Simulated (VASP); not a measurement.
# NbTe (P-6m2) in VASP: a series of runs

NbTe is run at these levels: PBEsol; tasks: single point, relaxation of volume and atoms at fixed shape.

Everything below comes from runs of VASP 6.6.1. Logs are shortened: lines on timing, memory, paths and dates and some standing lists are left out, and cuts for length are marked.

### 1 The cell of the first run

Symmetry: P-6m2, No. 187, hexagonal system. Conventional cell: a = 3.653 Å, b = 3.653 Å, c = 3.644 Å, α = 90.00°, β = 90.00°, γ = 120.00°. Within 3.7 Å of Nb (site symmetry -6m2) lie 6 Te at 2.79 Å and 8 Nb at 3.64 to 3.65 Å. Te (site symmetry -6m2) has 6 Nb at 2.79 Å and 8 Te at 3.64 to 3.65 Å within 3.7 Å.

### 2 Single point, PBEsol

INCAR

```
ALGO = Normal ; EDIFF = 1E-6
ENCUT = 500 ; GGA = PS
GGA_COMPAT = F ; ISIF = 2
ISMEAR = -1 ; LASPH = T
LCHARG = T ; LELF = T
LREAL = F ; LVHAR = T
LWAVE = F ; NBANDS = 16
NELM = 120 ; PREC = Accurate
SIGMA = 0.1
```

KPOINTS

```
k-points
0
Gamma
  6 6 6
```

POSCAR

```
NbTe
1.0
    3.6530497485     -0.0000000028      0.0000000000
   -1.8265248718      3.1636338849      0.0000000000
    0.0000000000      0.0000000000      3.6444045099
Nb Te
1 1
Direct
    0.0000000000      0.0000000000      0.5000000000
    0.6666666667      0.3333333333      0.0000000000
```

Potentials or basis: VASP PAW PBE potentials, release 64 (Nb_sv, Te).

The run is started by

```sh
> cat potpaw_PBE.64/Nb_sv/POTCAR potpaw_PBE.64/Te/POTCAR > POTCAR
> mpirun -np 1 vasp_std > vasp.out
```

OUTCAR:

```text
EDIFF = 1E-6
   ENCUT = 500
   GGA = PS
   ISIF = 2
   ISMEAR = -1
   LASPH = T
   LREAL = F
   NELM = 120
   PREC = Accurate

 ion  position               nearest neighbor table
   1  0.000  0.000  0.500-   2 2.79   2 2.79   2 2.79   2 2.79   2 2.79   2 2.79
   2  0.667  0.333  0.000-   1 2.79   1 2.79   1 2.79   1 2.79   1 2.79   1 2.79

  LATTYP: Found a hexagonal cell.
 ALAT       =     3.6530497485
 C/A-ratio  =     0.9976334189

  Lattice vectors:

 A1 = (   3.6530497485,  -0.0000000028,   0.0000000000)
 A2 = (  -1.8265248718,   3.1636338849,   0.0000000000)
 A3 = (   0.0000000000,   0.0000000000,   3.6444045099)

Analysis of symmetry for initial positions (statically):
=====================================================================
 Subroutine PRICEL returns:
 Original cell was already a primitive cell.

 Routine SETGRP: Setting up the symmetry group for a
 hexagonal supercell.

 Subroutine GETGRP returns: Found 12 space group operations
 (whereof 12 operations were pure point group operations)
 out of a pool of 24 trial point group operations.

The static configuration has the point symmetry D_3h.

Analysis of symmetry for dynamics (positions and initial velocities):
=====================================================================
 Subroutine PRICEL returns:
 Original cell was already a primitive cell.

 Routine SETGRP: Setting up the symmetry group for a
 hexagonal supercell.

 Subroutine GETGRP returns: Found 12 space group operations
 (whereof 12 operations were pure point group operations)
 out of a pool of 24 trial point group operations.

The dynamic configuration has the point symmetry D_3h.

 Subroutine INISYM returns: Found 12 space group operations
 (whereof 12 operations are pure point group operations),
 and found     1 'primitive' translations

----------------------------------------------------------------------------------------

                                     Primitive cell

  volume of cell :      42.1181

  direct lattice vectors                    reciprocal lattice vectors
     3.653049748 -0.000000003  0.000000000     0.273743877  0.158046101  0.000000000
    -1.826524872  3.163633885  0.000000000     0.000000000  0.316092202  0.000000000
     0.000000000  0.000000000  3.644404510     0.000000000  0.000000000  0.274393251

[... 79 lines left out ...]
   LSORBIT =      F    spin-orbit coupling
   LASPH  =      T    aspherical Exc in radial PAW
   ENCUT  =  500.0 eV  36.75 Ry    6.06 a.u.   6.66  6.66  6.64*2*pi/ulx,y,z
   NELM   =    120;   NELMIN=  2; NELMDL= -5     # of ELM steps
   EDIFF  = 0.1E-05   stopping-criterion for ELM
   LREAL  =      F    real-space projection
   EDIFFG = 0.1E-04   stopping-criterion for IOM
   NSW    =      0    number of steps for IOM
   IBRION =     -1    ionic relax: 0-MD 1-quasi-New 2-CG
   NFREE  =      0    steps in history (QN), initial steepest desc. (CG)
   ISIF   =      2    stress and relaxation
   ISYM   =      2    0-nonsym 1-usesym 2-fastsym
   POTIM  = 0.5000    time-step for ionic-motion
   TEBEG  =    0.0;   TEEND  =   0.0 temperature during run
   PSTRESS=    0.0 pullay stress
   NELECT =      19.0000    total number of electrons
   NUPDOWN=      -1.0000    fix difference up-down
   EMIN   =  10.00;   EMAX   =-10.00  energy-range for DOS
   EFERMI =   0.00;   METHOD = LEGACY
   ISMEAR =    -1;   SIGMA  =   0.10  broadening in eV -4-tet -1-fermi 0-gaus
   EFERMI_NEDOS =   21; number of points for ismear=-14 and -15
   IALGO  =     38    algorithm
   IMIX   =      4    mixing-type and parameters
     AMIX     =   0.40;   BMIX     =  1.00
     AMIX_MAG =   1.60;   BMIX_MAG =  1.00
  volume/ion in A,a.u.               =      21.06       142.11
  Fermi-wavevector in a.u.,A,eV,Ry     =   1.255557  2.372659 21.448556  1.576424
  Thomas-Fermi vector in A             =   2.389308
   LORBIT       =      0    0 simple, 1 ext, 2 COOP (PROOUT), +10 PAW based schemes
   GGA     = PS    functional components
   LHFCALC =     F    Hartree Fock is set to
   AEXX    =    0.0000 exact exchange contribution
   IVDW    =     0    specifies the selected vdW correction
   LEPSILON=     F    determine dielectric tensor
   LRPA    =     F    only Hartree local field effects (RPA)
 non-spin polarized calculation
  energy-cutoff  :      500.00
  volume of cell :       42.12
 maximum number of plane-waves:      1087
 NGX is ok and might be reduce to    28
   NGX = 13   NGY = 13   NGZ = 13

 number of electron      19.0000000 magnetization

 Free energy of the ion-electron system (eV)
  ---------------------------------------------------
  ext. energy  EPLUGINS =         0.00000000
  ---------------------------------------------------
  free energy    TOTEN  =       -14.90509976 eV

  energy without entropy =      -14.85333983  energy(sigma->0) =      -14.87921979

 E-fermi :  11.5167     XC(G=0): -11.5878

 val. band max:       11.4972394986   @ k =   0.3333  -0.0000   0.1667
 cond. band min:      11.5427240794   @ k =   0.1667  -0.0000   0.0000
 fundamental gap:      0.0454845808
 Fermi energy:        11.5166827544

 k-point     1 :       0.0000    0.0000    0.0000
  band No.  band energies     occupation
      1     -43.9447      2.00000
      2     -20.1802      2.00000
      3     -19.9804      2.00000
      4     -19.9804      2.00000
      5      -3.0327      2.00000
      6       8.2289      2.00000
[... 433 lines left out ...]
      3     -20.0787      2.00000
      4     -19.9925      2.00000
      5      -1.0798      2.00000
      6       4.9363      2.00000
[... 8 lines left out ...]
     15      16.9517      0.00000
     16      19.0512      0.00000

 [... further k-points ...]

------------------------ aborting loop because EDIFF is reached ----------------------------------------

  FORCE on cell =-STRESS in cart. coord.  units (eV):
  Direction    XX          YY          ZZ          XY          YZ          ZX
  --------------------------------------------------------------------------------------
  -------------------------------------------------------------------------------------
  Total       -0.1629476     -0.1629476      0.2499660     -0.0000000      0.0000000      0.0000000
  in kB       -6.1985497     -6.1985497      9.5087438     -0.0000000      0.0000000      0.0000000
  external PRESSURE =      -0.9627852 kB  Pullay stress =       0.0000000 kB

 VOLUME and BASIS-vectors are now :
 -----------------------------------------------------------------------------
  energy-cutoff  :      500.00
  volume of cell :       42.12
      direct lattice vectors                 reciprocal lattice vectors
     3.653049748 -0.000000003  0.000000000     0.273743877  0.158046101  0.000000000
    -1.826524872  3.163633885  0.000000000     0.000000000  0.316092202  0.000000000
     0.000000000  0.000000000  3.644404510     0.000000000  0.000000000  0.274393251

 POSITION                                       TOTAL-FORCE (eV/Angst)
 -----------------------------------------------------------------------------------
      0.00000      0.00000      1.82220         0.000000      0.000000      0.000000
      1.82652      1.05454      0.00000        -0.000000      0.000000      0.000000
 -----------------------------------------------------------------------------------
    total drift:                               -0.000000      0.000000     -0.000000

  FREE ENERGIE OF THE ION-ELECTRON SYSTEM (eV)
  ---------------------------------------------------
  free  energy   TOTEN  =       -14.9050997581 eV

  energy  without entropy=      -14.8533398301  energy(sigma->0) =      -14.87921979
```

OSZICAR:

```text
N       E                     dE             d eps       ncg     rms          rms(c)
DAV:   1     0.146448137020E+03    0.14645E+03   -0.94607E+03   896   0.106E+03
DAV:   2    -0.571992343379E+01   -0.15217E+03   -0.14831E+03  1168   0.365E+02
DAV:   3    -0.151532583825E+02   -0.94333E+01   -0.93281E+01  1624   0.681E+01
DAV:   4    -0.153550040623E+02   -0.20175E+00   -0.20152E+00  1120   0.983E+00
DAV:   5    -0.153625198005E+02   -0.75157E-02   -0.75145E-02  1464   0.182E+00    0.754E+00
DAV:   6    -0.149421409817E+02    0.42038E+00   -0.13029E+00  1384   0.978E+00    0.324E+00
DAV:   7    -0.149140866648E+02    0.28054E-01   -0.69838E-02  1104   0.189E+00    0.169E+00
DAV:   8    -0.149051749004E+02    0.89118E-02   -0.21004E-02  1352   0.958E-01    0.212E-01
DAV:   9    -0.149051006948E+02    0.74206E-04   -0.16711E-03  1032   0.315E-01    0.122E-01
DAV:  10    -0.149051026488E+02   -0.19540E-05   -0.24891E-04  1440   0.164E-01    0.239E-02
DAV:  11    -0.149050999994E+02    0.26494E-05   -0.15311E-05  1248   0.375E-02    0.143E-02
DAV:  12    -0.149050997581E+02    0.24132E-06   -0.72692E-07   856   0.935E-03
   1 F= -.14905100E+02 E0= -.14879220E+02  d E =-.517599E-01
```

Run time: 16 s. Hardware: 1 thread of Intel Xeon Platinum 8375C at 2.90GHz (Ice Lake), shared host; peak memory 0.16 GiB.

Results:

```
Free energy            : -14.9051 eV
Pressure               : -0.1 GPa
Band gap on the k mesh : zero (an odd number of electrons rules out a gap without spin polarisation)
```

Caveat: the PAW data sets were made with another functional, which shifts forces and pressure a little; spin-orbit coupling is left out, which moves the levels of the heavy elements.

(Part 1 of 2 ends here.)

The gap in the log of VASP goes by the Fermi energy; the results here count the filled bands.